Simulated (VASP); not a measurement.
# Ba2Cd (I4/mmm) in VASP: single point with r2SCAN

Aim: the single point of Ba2Cd with r2SCAN.

Program: VASP 6.6.1. These are calculated values, not measurements. Logs are shortened: lines on timing, memory, paths and dates and some standing lists are left out, and cuts for length are marked.

## (1) The cell of the first run

Symmetry: I4/mmm, No. 139, tetragonal system. Conventional cell: a = 4.297 Å, b = 4.297 Å, c = 15.422 Å, α = 90.00°, β = 90.00°, γ = 90.00°. Ba (site symmetry 4mm) has 4 Cd at 3.63 Å and 9 Ba at 3.98 to 4.81 Å within 4.9 Å. Within 4.8 Å of Cd (site symmetry 4/mmm) lie 8 Ba at 3.63 Å and 4 Cd at 4.30 Å.

## (2) Single point, r2SCAN

Input file POSCAR:

```
Ba2Cd
1.0
   -2.1483312101      2.1483312101      7.7112053021
    2.1483312101     -2.1483312101      7.7112053021
    2.1483312101      2.1483312101     -7.7112053021
Ba Cd
2 1
Direct
    0.3709093344      0.3709093344      0.0000000000
    0.6290906656      0.6290906656      0.0000000000
    0.0000000000      0.0000000000      0.0000000000
```

Input file INCAR.step1:

```
SYSTEM = Ba2Cd
ALGO = Normal
EDIFF = 1E-4
ENCUT = 520
GGA = PE
ISMEAR = -1
LASPH = .True.
LCHARG = .False.
LREAL = .False.
LWAVE = .True.
NBANDS = 23
NELM = 80
PREC = Accurate
SIGMA = 0.1
```

Input file INCAR.step2:

```
SYSTEM = Ba2Cd
ALGO = Normal
EDIFF = 1E-6
ENCUT = 520
ISIF = 2
ISMEAR = -1
ISTART = 1
LASPH = .True.
LCHARG = .True.
LELF = .True.
LMIXTAU = .True.
LREAL = .False.
LVHAR = .True.
LWAVE = .False.
METAGGA = R2SCAN
NBANDS = 23
NELM = 80
PREC = Accurate
SIGMA = 0.1
```

Input file KPOINTS:

```
k-points
0
Gamma
  10 10 10
  0 0 0
```

Potentials or basis: VASP PAW PBE potentials, release 64 (Ba_sv, Cd).

Launch:

```console
cat potpaw_PBE.64/Ba_sv/POTCAR potpaw_PBE.64/Cd/POTCAR > POTCAR
cp INCAR.step1 INCAR
mpirun -np 1 vasp_std > vasp.out
cp INCAR.step2 INCAR
mpirun -np 1 vasp_std > vasp.out
```

OUTCAR:

```text
SYSTEM = Ba2Cd
   EDIFF = 1E-6
   ENCUT = 520
   ISIF = 2
   ISMEAR = -1
   ISTART = 1
   LASPH = .True.
   LREAL = .False.
   METAGGA = R2SCAN
   NELM = 80
   PREC = Accurate

 ion  position               nearest neighbor table
   1  0.371  0.371  0.000-   3 3.63   3 3.63   3 3.63   3 3.63   2 3.98
   2  0.629  0.629  0.000-   3 3.63   3 3.63   3 3.63   3 3.63   1 3.98
   3  0.000  0.000  0.000-   2 3.63   2 3.63   2 3.63   1 3.63   2 3.63   1 3.63   1 3.63   1 3.63

  LATTYP: Found a body centered tetragonal cell.
 ALAT       =     4.2966624202
 C/A-ratio  =     3.5893931373

  Lattice vectors:

 A1 = (  -2.1483312101,   2.1483312101,   7.7112053021)
 A2 = (   2.1483312101,  -2.1483312101,   7.7112053021)
 A3 = (   2.1483312101,   2.1483312101,  -7.7112053021)

Analysis of symmetry for initial positions (statically):
=====================================================================
 Subroutine PRICEL returns:
 Original cell was already a primitive cell.

 Routine SETGRP: Setting up the symmetry group for a
 body centered tetragonal supercell.

 Subroutine GETGRP returns: Found 16 space group operations
 (whereof 16 operations were pure point group operations)
 out of a pool of 16 trial point group operations.

The static configuration has the point symmetry D_4h.

Analysis of symmetry for dynamics (positions and initial velocities):
=====================================================================
 Subroutine PRICEL returns:
 Original cell was already a primitive cell.

 Routine SETGRP: Setting up the symmetry group for a
 body centered tetragonal supercell.

 Subroutine GETGRP returns: Found 16 space group operations
 (whereof 16 operations were pure point group operations)
 out of a pool of 16 trial point group operations.

The dynamic configuration has the point symmetry D_4h.

 Subroutine INISYM returns: Found 16 space group operations
 (whereof 16 operations are pure point group operations),
 and found     1 'primitive' translations

----------------------------------------------------------------------------------------

                                     Primitive cell

  volume of cell :     142.3589

  direct lattice vectors                    reciprocal lattice vectors
    -2.148331210  2.148331210  7.711205302     0.000000000  0.232738787  0.064840707
     2.148331210 -2.148331210  7.711205302     0.232738787  0.000000000  0.064840707
     2.148331210  2.148331210 -7.711205302     0.232738787  0.232738787  0.000000000

  length of vectors
     8.288144617  8.288144617  8.288144617     0.241602277  0.241602277  0.329142349

  position of ions in fractional coordinates (direct lattice)
     0.370909334  0.370909334  0.000000000
     0.629090666  0.629090666  0.000000000
     0.000000000  0.000000000  0.000000000

  ion indices of the primitive-cell ions
   primitive index   ion index
                 1           1
                 2           2
                 3           3

----------------------------------------------------------------------------------------

 KPOINTS: k-points

Automatic generation of k-mesh.
 Grid dimensions read from file:
 generate k-points for:   10   10   10

 Generating k-lattice:

  Cartesian coordinates                     Fractional coordinates (reciprocal lattice)
     0.000000000  0.023273879  0.006484071     0.100000000  0.000000000 -0.000000000
     0.023273879  0.000000000  0.006484071     0.000000000  0.100000000 -0.000000000
     0.023273879  0.023273879  0.000000000     0.000000000  0.000000000  0.100000000

  Length of vectors
     0.024160228  0.024160228  0.032914235

  Shift w.r.t. Gamma in fractional coordinates (k-lattice)
     0.000000000  0.000000000  0.000000000

 Subroutine IBZKPT returns following result:
 ===========================================

 Found    102 irreducible k-points:

 Following reciprocal coordinates:
            Coordinates               Weight
  0.000000  0.000000  0.000000      1.000000
  0.100000  0.000000  0.000000      8.000000
  0.200000  0.000000  0.000000      8.000000
  0.300000  0.000000 -0.000000      8.000000
  0.400000  0.000000  0.000000      8.000000
  0.500000  0.000000 -0.000000      4.000000
[... 16 lines left out ...]
  0.300000  0.300000 -0.000000      8.000000
  0.400000  0.300000  0.000000     16.000000
 [... further k-points ...]
   k-points           NKPTS =    102   k-points in BZ     NKDIM =    102   number of bands    NBANDS=     23
   number of dos      NEDOS =    301   number of ions     NIONS =      3
   total plane-waves  NPLWV = 262144
   dimension x,y,z NGX =    64 NGY =   64 NGZ =   64
   dimension x,y,z NGXF=   128 NGYF=  128 NGZF=  128
   ions per type =               2   1
   NGX,Y,Z   is equivalent  to a cutoff of  12.84, 12.84, 12.84 a.u.
   NGXF,Y,Z  is equivalent  to a cutoff of  25.67, 25.67, 25.67 a.u.
 SYSTEM =  Ba2Cd
   PREC   = accura    normal or accurate (medium, high low for compatibility)
   ISTART =      1    job   : 0-new  1-cont  2-samecut
   ICHARG =      0    charge: 1-file 2-atom 10-const
   ISPIN  =      1    spin polarized calculation?
   LNONCOLLINEAR =      F non collinear calculations
   LSORBIT =      F    spin-orbit coupling
   LASPH  =      T    aspherical Exc in radial PAW
   ENCUT  =  520.0 eV  38.22 Ry    6.18 a.u.  15.41 15.41 15.41*2*pi/ulx,y,z
   NELM   =     80;   NELMIN=  2; NELMDL=  0     # of ELM steps
   EDIFF  = 0.1E-05   stopping-criterion for ELM
   LREAL  =      F    real-space projection
   EDIFFG = 0.1E-04   stopping-criterion for IOM
   NSW    =      0    number of steps for IOM
   IBRION =     -1    ionic relax: 0-MD 1-quasi-New 2-CG
   NFREE  =      0    steps in history (QN), initial steepest desc. (CG)
   ISIF   =      2    stress and relaxation
   ISYM   =      2    0-nonsym 1-usesym 2-fastsym
   POTIM  = 0.5000    time-step for ionic-motion
   TEBEG  =    0.0;   TEEND  =   0.0 temperature during run
   PSTRESS=    0.0 pullay stress
   NELECT =      32.0000    total number of electrons
   NUPDOWN=      -1.0000    fix difference up-down
   EMIN   =  10.00;   EMAX   =-10.00  energy-range for DOS
   EFERMI =   0.00;   METHOD = LEGACY
   ISMEAR =    -1;   SIGMA  =   0.10  broadening in eV -4-tet -1-fermi 0-gaus
   EFERMI_NEDOS =   21; number of points for ismear=-14 and -15
   IALGO  =     38    algorithm
   IMIX   =      4    mixing-type and parameters
     AMIX     =   0.40;   BMIX     =  1.00
     AMIX_MAG =   1.60;   BMIX_MAG =  1.00
  volume/ion in A,a.u.               =      47.45       320.23
  Fermi-wavevector in a.u.,A,eV,Ry     =   0.995398  1.881029 13.480875  0.990816
  Thomas-Fermi vector in A             =   2.127415
   LORBIT       =      0    0 simple, 1 ext, 2 COOP (PROOUT), +10 PAW based schemes
   METAGGA = R2SCAN    functional components
   LHFCALC =     F    Hartree Fock is set to
   AEXX    =    0.0000 exact exchange contribution
   IVDW    =     0    specifies the selected vdW correction
   LEPSILON=     F    determine dielectric tensor
   LRPA    =     F    only Hartree local field effects (RPA)
 non-spin polarized calculation
  energy-cutoff  :      520.00
  volume of cell :      142.36
 maximum number of plane-waves:      3876
 NGX is ok and might be reduce to    64
   NGX = 31   NGY = 31   NGZ = 31

 number of electron      31.9999997 magnetization

 Free energy of the ion-electron system (eV)
  ---------------------------------------------------
  ext. energy  EPLUGINS =         0.00000000
  ---------------------------------------------------
  free energy    TOTEN  =       -73.78232153 eV

  energy without entropy =      -73.68772569  energy(sigma->0) =      -73.73502361

 E-fermi :   1.8926     XC(G=0):  -8.5277

 val. band max:        1.8920432706   @ k =  -0.4000   0.4000   0.2000
 cond. band min:       1.8953922367   @ k =   0.4000   0.1000   0.1000
 fundamental gap:      0.0033489661
 Fermi energy:         1.8925683625

 k-point     1 :       0.0000    0.0000    0.0000
  band No.  band energies     occupation
      1     -27.8794      2.00000
      2     -27.8392      2.00000
      3     -12.9542      2.00000
      4     -12.4783      2.00000
      5     -12.4783      2.00000
      6     -12.4765      2.00000
[... 15 lines left out ...]
     22       5.3260      0.00000
     23       5.3260      0.00000

 k-point     2 :       0.1000    0.0000    0.0000
  band No.  band energies     occupation
      1     -27.8767      2.00000
      2     -27.8375      2.00000
      3     -12.9425      2.00000
      4     -12.5220      2.00000
      5     -12.5092      2.00000
      6     -12.4795      2.00000
[... 15 lines left out ...]
     22       4.9861      0.00000
     23       5.3423      0.00000

 k-point     3 :       0.2000    0.0000    0.0000
  band No.  band energies     occupation
      1     -27.8695      2.00000
      2     -27.8332      2.00000
      3     -12.9117      2.00000
      4     -12.6272      2.00000
      5     -12.5937      2.00000
      6     -12.4764      2.00000
[... 15 lines left out ...]
     22       4.9081      0.00000
     23       5.2365      0.00000

 k-point     4 :       0.3000    0.0000   -0.0000
  band No.  band energies     occupation
      1     -27.8604      2.00000
      2     -27.8279      2.00000
      3     -12.8750      2.00000
      4     -12.7514      2.00000
      5     -12.6913      2.00000
      6     -12.4711      2.00000
[... 15 lines left out ...]
     22       4.9806      0.00000
     23       5.5627      0.00000

 k-point     5 :       0.4000    0.0000    0.0000
  band No.  band energies     occupation
      1     -27.8529      2.00000
      2     -27.8238      2.00000
      3     -12.8581      2.00000
      4     -12.8472      2.00000
      5     -12.7535      2.00000
      6     -12.4769      2.00000
[... 434 lines left out ...]
 k-point    22 :      -0.2000    0.2000    0.0000
  band No.  band energies     occupation
      1     -27.8612      2.00000
      2     -27.8256      2.00000
      3     -12.8896      2.00000
      4     -12.6267      2.00000
      5     -12.5887      2.00000
      6     -12.5862      2.00000
[... 15 lines left out ...]
     22       4.4973      0.00000
     23       4.7612      0.00000

 k-point    23 :       0.3000    0.3000   -0.0000
  band No.  band energies     occupation
      1     -27.8427      2.00000
      2     -27.8160      2.00000
      3     -12.8140      2.00000
      4     -12.7263      2.00000
      5     -12.7183      2.00000
      6     -12.6578      2.00000
[... 15 lines left out ...]
     22       4.8930      0.00000
     23       5.0342      0.00000

 k-point    24 :       0.4000    0.3000    0.0000
  band No.  band energies     occupation
      1     -27.8369      2.00000
      2     -27.8105      2.00000
      3     -12.8204      2.00000
      4     -12.7879      2.00000
      5     -12.7472      2.00000
      6     -12.6903      2.00000
[... 15 lines left out ...]
     22       5.0365      0.00000
     23       5.5096      0.00000

 [... further k-points ...]
[... 5 lines left out ...]
  --------------------------------------------------------------------------------------
  -------------------------------------------------------------------------------------
  Total        0.1086793      0.1086793      0.1669604      0.0000000      0.0000000      0.0000000
  in kB        1.2231300      1.2231300      1.8790545      0.0000000      0.0000000      0.0000000
  external PRESSURE =       1.4417715 kB  Pullay stress =       0.0000000 kB

 VOLUME and BASIS-vectors are now :
 -----------------------------------------------------------------------------
  energy-cutoff  :      520.00
  volume of cell :      142.36
      direct lattice vectors                 reciprocal lattice vectors
    -2.148331210  2.148331210  7.711205302     0.000000000  0.232738787  0.064840707
     2.148331210 -2.148331210  7.711205302     0.232738787  0.000000000  0.064840707
     2.148331210  2.148331210 -7.711205302     0.232738787  0.232738787  0.000000000

 POSITION                                       TOTAL-FORCE (eV/Angst)
 -----------------------------------------------------------------------------------
      0.00000      0.00000      5.72032        -0.000000     -0.000000     -0.037534
      0.00000      0.00000      9.70209         0.000000      0.000000      0.037534
      0.00000      0.00000      0.00000        -0.000000     -0.000000     -0.000000
 -----------------------------------------------------------------------------------
    total drift:                                0.000000      0.000000      0.000000

  FREE ENERGIE OF THE ION-ELECTRON SYSTEM (eV)
  ---------------------------------------------------
  free  energy   TOTEN  =       -73.7823215299 eV

  energy  without entropy=      -73.6877256941  energy(sigma->0) =      -73.73502361
```

Wall time 29 min (1 thread of Intel Xeon 6975P-C (Granite Rapids), shared host); peak memory 0.84 GiB.

What came out:

* Free energy: -73.7823 eV
* Pressure: 0.1 GPa
* Largest force: 0.038 eV/Å
* Band gap on the k mesh: zero (bands 16 and 17 overlap by 1.31 eV)

Forces in eV/Å, atoms in the order of the input:
```
Ba   0.000  0.000 -0.038
Ba   0.000  0.000  0.038
Cd   0.000  0.000  0.000
```

Caveat: the PAW data sets were made with another functional, which shifts forces and pressure a little; spin-orbit coupling is left out, which moves the levels of the heavy elements.
